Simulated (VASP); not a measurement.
# CaMn2As2 (P-3m1) in VASP: single point with PBE

Aim: the single point of CaMn2As2 with PBE.

Program: VASP 6.6.1. These are calculated values, not measurements. Logs are shortened: lines on timing, memory, paths and dates and some standing lists are left out, and cuts for length are marked.

### 1 The structure

It takes space group P-3m1 (No. 164, trigonal). Conventional cell: a = 4.000 Å, b = 4.000 Å, c = 6.996 Å, α = 90.00°, β = 90.00°, γ = 120.00°. As (site symmetry 3m) is surrounded by 4 Mn at 2.41 to 2.44 Å. Around Mn (site symmetry 3m) lie 4 As at 2.41 to 2.44 Å. Ca (site symmetry -3m) has 6 As at 2.99 Å as nearest neighbours.

The cell is a database's computed one.

### 2 Single point, PBE, collinear spin, ferromagnetic start

INCAR reads:

```
SYSTEM = CaMn2As2
PREC     = Accurate       ! precision mode
ENCUT    = 520            ! plane-wave cutoff, eV
EDIFF    = 1E-6           ! SCF threshold, eV
ISMEAR   = -1             ! smearing method
SIGMA    = 0.05           ! smearing width, eV
LREAL    = .False.        ! projectors in reciprocal space
LASPH    = .True.         ! aspherical terms in the spheres
NELM     = 120            ! most SCF steps
ALGO     = Normal         ! electronic algorithm
ISIF     = 2              ! what is computed and relaxed
LWAVE    = .False.        ! write WAVECAR
LCHARG   = .False.        ! write CHGCAR
ISPIN    = 2              ! spin polarisation
MAGMOM   = 0 0 5.5 5.5 0  ! initial moments
LORBIT   = 11             ! projections on sites
LMAXMIX  = 4              ! l up to which the mixer works
GGA      = PE             ! functional
NBANDS   = 35             ! bands
```

KPOINTS reads:

```
regular mesh
0
Gamma
  8 8 4
  0 0 0
```

POSCAR reads:

```
CaMn2As2
1.0
    4.0003377127      0.0000000000      0.0000000000
   -2.0001688564      3.4643940829      0.0000000000
    0.0000000000      0.0000000000      6.9955350000
As Mn Ca
2 2 1
Direct
    0.3333333333      0.6666666667      0.2709010000
    0.6666666667      0.3333333333      0.7290990000
    0.6666666667      0.3333333333      0.3841310000
    0.3333333333      0.6666666667      0.6158690000
    0.0000000000      0.0000000000      0.0000000000
```

Potentials or basis: VASP PAW PBE potentials, release 64 (As, Mn_pv, Ca_sv).

Launch:

```bash
> cat potpaw_PBE.64/As/POTCAR potpaw_PBE.64/Mn_pv/POTCAR potpaw_PBE.64/Ca_sv/POTCAR > POTCAR
> mpirun -np 1 vasp_std > vasp.out
```

OUTCAR:

```text
SYSTEM = CaMn2As2
   PREC = Accurate
   ENCUT = 520
   EDIFF = 1E-6
   ISMEAR = -1
   LREAL = .False.
   LASPH = .True.
   NELM = 120
   ISIF = 2
   ISPIN = 2
   LORBIT = 11
   GGA = PE

 ion  position               nearest neighbor table
   1  0.333  0.667  0.271-   4 2.41   3 2.44   3 2.44   3 2.44   5 2.99   5 2.99   5 2.99
   2  0.667  0.333  0.729-   3 2.41   4 2.44   4 2.44   4 2.44   5 2.99   5 2.99   5 2.99
   3  0.667  0.333  0.384-   2 2.41   1 2.44   1 2.44   1 2.44   4 2.82   4 2.82   4 2.82
   4  0.333  0.667  0.616-   1 2.41   2 2.44   2 2.44   2 2.44   3 2.82   3 2.82   3 2.82
   5  0.000  0.000  0.000-   1 2.99   2 2.99   2 2.99   1 2.99   2 2.99   1 2.99

  LATTYP: Found a hexagonal cell.
 ALAT       =     4.0003377127
 C/A-ratio  =     1.7487361074

  Lattice vectors:

 A1 = (   4.0003377127,   0.0000000000,   0.0000000000)
 A2 = (  -2.0001688564,   3.4643940829,   0.0000000000)
 A3 = (   0.0000000000,   0.0000000000,   6.9955350000)

Analysis of symmetry for initial positions (statically):
=====================================================================
 Subroutine PRICEL returns:
 Original cell was already a primitive cell.

 Routine SETGRP: Setting up the symmetry group for a
 hexagonal supercell.

 Subroutine GETGRP returns: Found 12 space group operations
 (whereof 12 operations were pure point group operations)
 out of a pool of 24 trial point group operations.

The static configuration has the point symmetry D_3d.

Analysis of symmetry for dynamics (positions and initial velocities):
=====================================================================
 Subroutine PRICEL returns:
 Original cell was already a primitive cell.

 Routine SETGRP: Setting up the symmetry group for a
 hexagonal supercell.

 Subroutine GETGRP returns: Found 12 space group operations
 (whereof 12 operations were pure point group operations)
 out of a pool of 24 trial point group operations.

The dynamic configuration has the point symmetry D_3d.

Analysis of structural, dynamic, and magnetic symmetry:
=====================================================================
 Subroutine PRICEL returns:
 Original cell was already a primitive cell.

 Routine SETGRP: Setting up the symmetry group for a
 hexagonal supercell.

 Subroutine GETGRP returns: Found 12 space group operations
 (whereof 12 operations were pure point group operations)
 out of a pool of 24 trial point group operations.

The overall configuration has the point symmetry D_3d.

 Subroutine INISYM returns: Found 12 space group operations
 (whereof 12 operations are pure point group operations),
 and found     1 'primitive' translations

----------------------------------------------------------------------------------------

                                     Primitive cell

  volume of cell :      96.9493

  direct lattice vectors                    reciprocal lattice vectors
     4.000337713  0.000000000  0.000000000     0.249978895  0.144325382  0.000000000
    -2.000168856  3.464394083  0.000000000     0.000000000  0.288650764  0.000000000
     0.000000000  0.000000000  6.995535000     0.000000000  0.000000000  0.142948323

  length of vectors
     4.000337713  4.000337713  6.995535000     0.288650764  0.288650764  0.142948323

  position of ions in fractional coordinates (direct lattice)
     0.333333333  0.666666667  0.270901000
     0.666666667  0.333333333  0.729099000
     0.666666667  0.333333333  0.384131000
     0.333333333  0.666666667  0.615869000
     0.000000000  0.000000000  0.000000000

  ion indices of the primitive-cell ions
   primitive index   ion index
                 1           1
                 2           2
                 3           3
                 4           4
                 5           5

----------------------------------------------------------------------------------------

 KPOINTS: regular mesh

[... 24 lines left out ...]
  0.000000  0.000000  0.000000      1.000000
  0.125000 -0.000000  0.000000      6.000000
  0.250000 -0.000000  0.000000      6.000000
  0.375000 -0.000000  0.000000      6.000000
  0.500000 -0.000000  0.000000      3.000000
  0.125000  0.125000  0.000000      6.000000
[... 16 lines left out ...]
 -0.125000  0.500000  0.250000     12.000000
  0.250000  0.250000  0.250000     12.000000
 [... further k-points ...]
   k-points           NKPTS =     35   k-points in BZ     NKDIM =     35   number of bands    NBANDS=     35
   number of dos      NEDOS =    301   number of ions     NIONS =      5
   total plane-waves  NPLWV =  48600
   dimension x,y,z NGX =    30 NGY =   30 NGZ =   54
   dimension x,y,z NGXF=    60 NGYF=   60 NGZF=  108
   ions per type =               2   2   1
   NGX,Y,Z   is equivalent  to a cutoff of  12.47, 12.47, 12.83 a.u.
   NGXF,Y,Z  is equivalent  to a cutoff of  24.93, 24.93, 25.67 a.u.
 SYSTEM =  CaMn2As2
   PREC   = accura    normal or accurate (medium, high low for compatibility)
   ISTART =      0    job   : 0-new  1-cont  2-samecut
   ICHARG =      2    charge: 1-file 2-atom 10-const
   ISPIN  =      2    spin polarized calculation?
   LNONCOLLINEAR =      F non collinear calculations
   LSORBIT =      F    spin-orbit coupling
   LASPH  =      T    aspherical Exc in radial PAW
   ENCUT  =  520.0 eV  38.22 Ry    6.18 a.u.   7.44  7.44 13.01*2*pi/ulx,y,z
   NELM   =    120;   NELMIN=  2; NELMDL= -5     # of ELM steps
   EDIFF  = 0.1E-05   stopping-criterion for ELM
   LREAL  =      F    real-space projection
   EDIFFG = 0.1E-04   stopping-criterion for IOM
   NSW    =      0    number of steps for IOM
   IBRION =     -1    ionic relax: 0-MD 1-quasi-New 2-CG
   NFREE  =      0    steps in history (QN), initial steepest desc. (CG)
   ISIF   =      2    stress and relaxation
   ISYM   =      2    0-nonsym 1-usesym 2-fastsym
   POTIM  = 0.5000    time-step for ionic-motion
   TEBEG  =    0.0;   TEEND  =   0.0 temperature during run
   PSTRESS=    0.0 pullay stress
   NELECT =      46.0000    total number of electrons
   NUPDOWN=      -1.0000    fix difference up-down
   EMIN   =  10.00;   EMAX   =-10.00  energy-range for DOS
   EFERMI =   0.00;   METHOD = LEGACY
   ISMEAR =    -1;   SIGMA  =   0.05  broadening in eV -4-tet -1-fermi 0-gaus
   EFERMI_NEDOS =   21; number of points for ismear=-14 and -15
   IALGO  =     38    algorithm
   IMIX   =      4    mixing-type and parameters
     AMIX     =   0.40;   BMIX     =  1.00
     AMIX_MAG =   1.60;   BMIX_MAG =  1.00
  volume/ion in A,a.u.               =      19.39       130.85
  Fermi-wavevector in a.u.,A,eV,Ry     =   1.276867  2.412930 22.182809  1.630390
  Thomas-Fermi vector in A             =   2.409499
   LORBIT       =     11    0 simple, 1 ext, 2 COOP (PROOUT), +10 PAW based schemes
   GGA     = PE    functional components
   LHFCALC =     F    Hartree Fock is set to
   AEXX    =    0.0000 exact exchange contribution
   IVDW    =     0    specifies the selected vdW correction
   LEPSILON=     F    determine dielectric tensor
   LRPA    =     F    only Hartree local field effects (RPA)
 spin polarized calculation
  energy-cutoff  :      520.00
  volume of cell :       96.95
 maximum number of plane-waves:      2642
 NGX is ok and might be reduce to    30
   NGX = 15   NGY = 15   NGZ = 27

 number of electron      46.0000000 magnetization      11.0000000

 number of electron      45.9999984 magnetization       5.1955231

 Free energy of the ion-electron system (eV)
  ---------------------------------------------------
  ext. energy  EPLUGINS =         0.00000000
  ---------------------------------------------------
  free energy    TOTEN  =       -31.62670983 eV

  energy without entropy =      -31.59816360  energy(sigma->0) =      -31.61243672

 E-fermi :   5.4468     XC(G=0): -10.4127

 val. band max:        5.4275261728   @ k =   0.2500   0.1250   0.5000
 cond. band min:       5.4532659898   @ k =   0.2500  -0.0000   0.0000
 fundamental gap:      0.0257398170
 Fermi energy:         5.4468189200

 spin component 1

 k-point     1 :       0.0000    0.0000    0.0000
  band No.  band energies     occupation
      1     -43.7310      1.00000
      2     -43.7310      1.00000
      3     -43.6876      1.00000
      4     -43.6876      1.00000
      5     -43.5527      1.00000
      6     -43.5127      1.00000
[... 901 lines left out ...]
     34      10.8116      0.00000
     35      11.3872      0.00000

 [... further k-points ...]

 spin component 2

 k-point     1 :       0.0000    0.0000    0.0000
  band No.  band energies     occupation
      1     -41.0281      1.00000
      2     -40.9830      1.00000
      3     -40.8785      1.00000
      4     -40.8785      1.00000
      5     -40.8287      1.00000
      6     -40.8287      1.00000
[... 901 lines left out ...]
     34      11.1582      0.00000
     35      11.5609      0.00000

 [... further k-points ...]

------------------------ aborting loop because EDIFF is reached ----------------------------------------

  FORCE on cell =-STRESS in cart. coord.  units (eV):
  Direction    XX          YY          ZZ          XY          YZ          ZX
  --------------------------------------------------------------------------------------
  -------------------------------------------------------------------------------------
  Total       -0.2379760     -0.2379760     -0.0803865      0.0000000     -0.0000000     -0.0000000
  in kB       -3.9327721     -3.9327721     -1.3284615      0.0000000     -0.0000000     -0.0000000
  external PRESSURE =      -3.0646686 kB  Pullay stress =       0.0000000 kB

 VOLUME and BASIS-vectors are now :
 -----------------------------------------------------------------------------
  energy-cutoff  :      520.00
  volume of cell :       96.95
      direct lattice vectors                 reciprocal lattice vectors
     4.000337713  0.000000000  0.000000000     0.249978895  0.144325382  0.000000000
    -2.000168856  3.464394083  0.000000000     0.000000000  0.288650764  0.000000000
     0.000000000  0.000000000  6.995535000     0.000000000  0.000000000  0.142948323

 POSITION                                       TOTAL-FORCE (eV/Angst)
 -----------------------------------------------------------------------------------
     -0.00000      2.30960      1.89510        -0.000000      0.000000      0.036328
      2.00017      1.15480      5.10044         0.000000     -0.000000     -0.036328
      2.00017      1.15480      2.68720        -0.000000     -0.000000      0.029823
     -0.00000      2.30960      4.30833        -0.000000      0.000000     -0.029823
      0.00000      0.00000      0.00000         0.000000      0.000000      0.000000
 -----------------------------------------------------------------------------------
    total drift:                                0.000000     -0.000000      0.000000

  FREE ENERGIE OF THE ION-ELECTRON SYSTEM (eV)
  ---------------------------------------------------
  free  energy   TOTEN  =       -31.6267098291 eV

  energy  without entropy=      -31.5981636032  energy(sigma->0) =      -31.61243672

 total charge

# of ion       s       p       d       tot
------------------------------------------
    1        1.201   1.622   0.054   2.877
    2        1.201   1.622   0.054   2.877
    3        0.295   6.257   5.118  11.670
    4        0.295   6.257   5.118  11.670
    5        2.033   5.851   0.288   8.172
--------------------------------------------------
tot          5.024  21.609  10.632  37.265

 magnetization (x)

# of ion       s       p       d       tot
------------------------------------------
    1       -0.004  -0.112   0.010  -0.106
    2       -0.004  -0.112   0.010  -0.106
    3        0.025   0.023   2.558   2.606
    4        0.025   0.023   2.558   2.606
    5       -0.002  -0.003   0.001  -0.003
--------------------------------------------------
tot          0.041  -0.181   5.138   4.999
```

It took 4.3 min on 1 thread of Intel Xeon Platinum 8488C (Sapphire Rapids), shared host; peak memory 0.37 GiB.

Results:

```
Free energy                                           : -31.6267 eV
Pressure                                              : -0.3 GPa
Largest force                                         : 0.036 eV/Å
Band gap on the k mesh                                : none (metal or under the smearing width)
Net moment                                            : 5.20 μB per cell
Site moments                                          : As -0.11; Mn +2.61; Ca -0.00 μB
Valence electrons inside the program's atomic spheres : As 2.88; Mn 11.67; Ca 8.17
```

Forces on the atoms (eV/Å):
```
As   0.000  0.000  0.036
As   0.000  0.000 -0.036
Mn   0.000  0.000  0.030
Mn   0.000  0.000 -0.030
Ca   0.000  0.000  0.000
```

Caveat: only a ferromagnetic start was run, and an antiferromagnetic order may lie lower in energy.
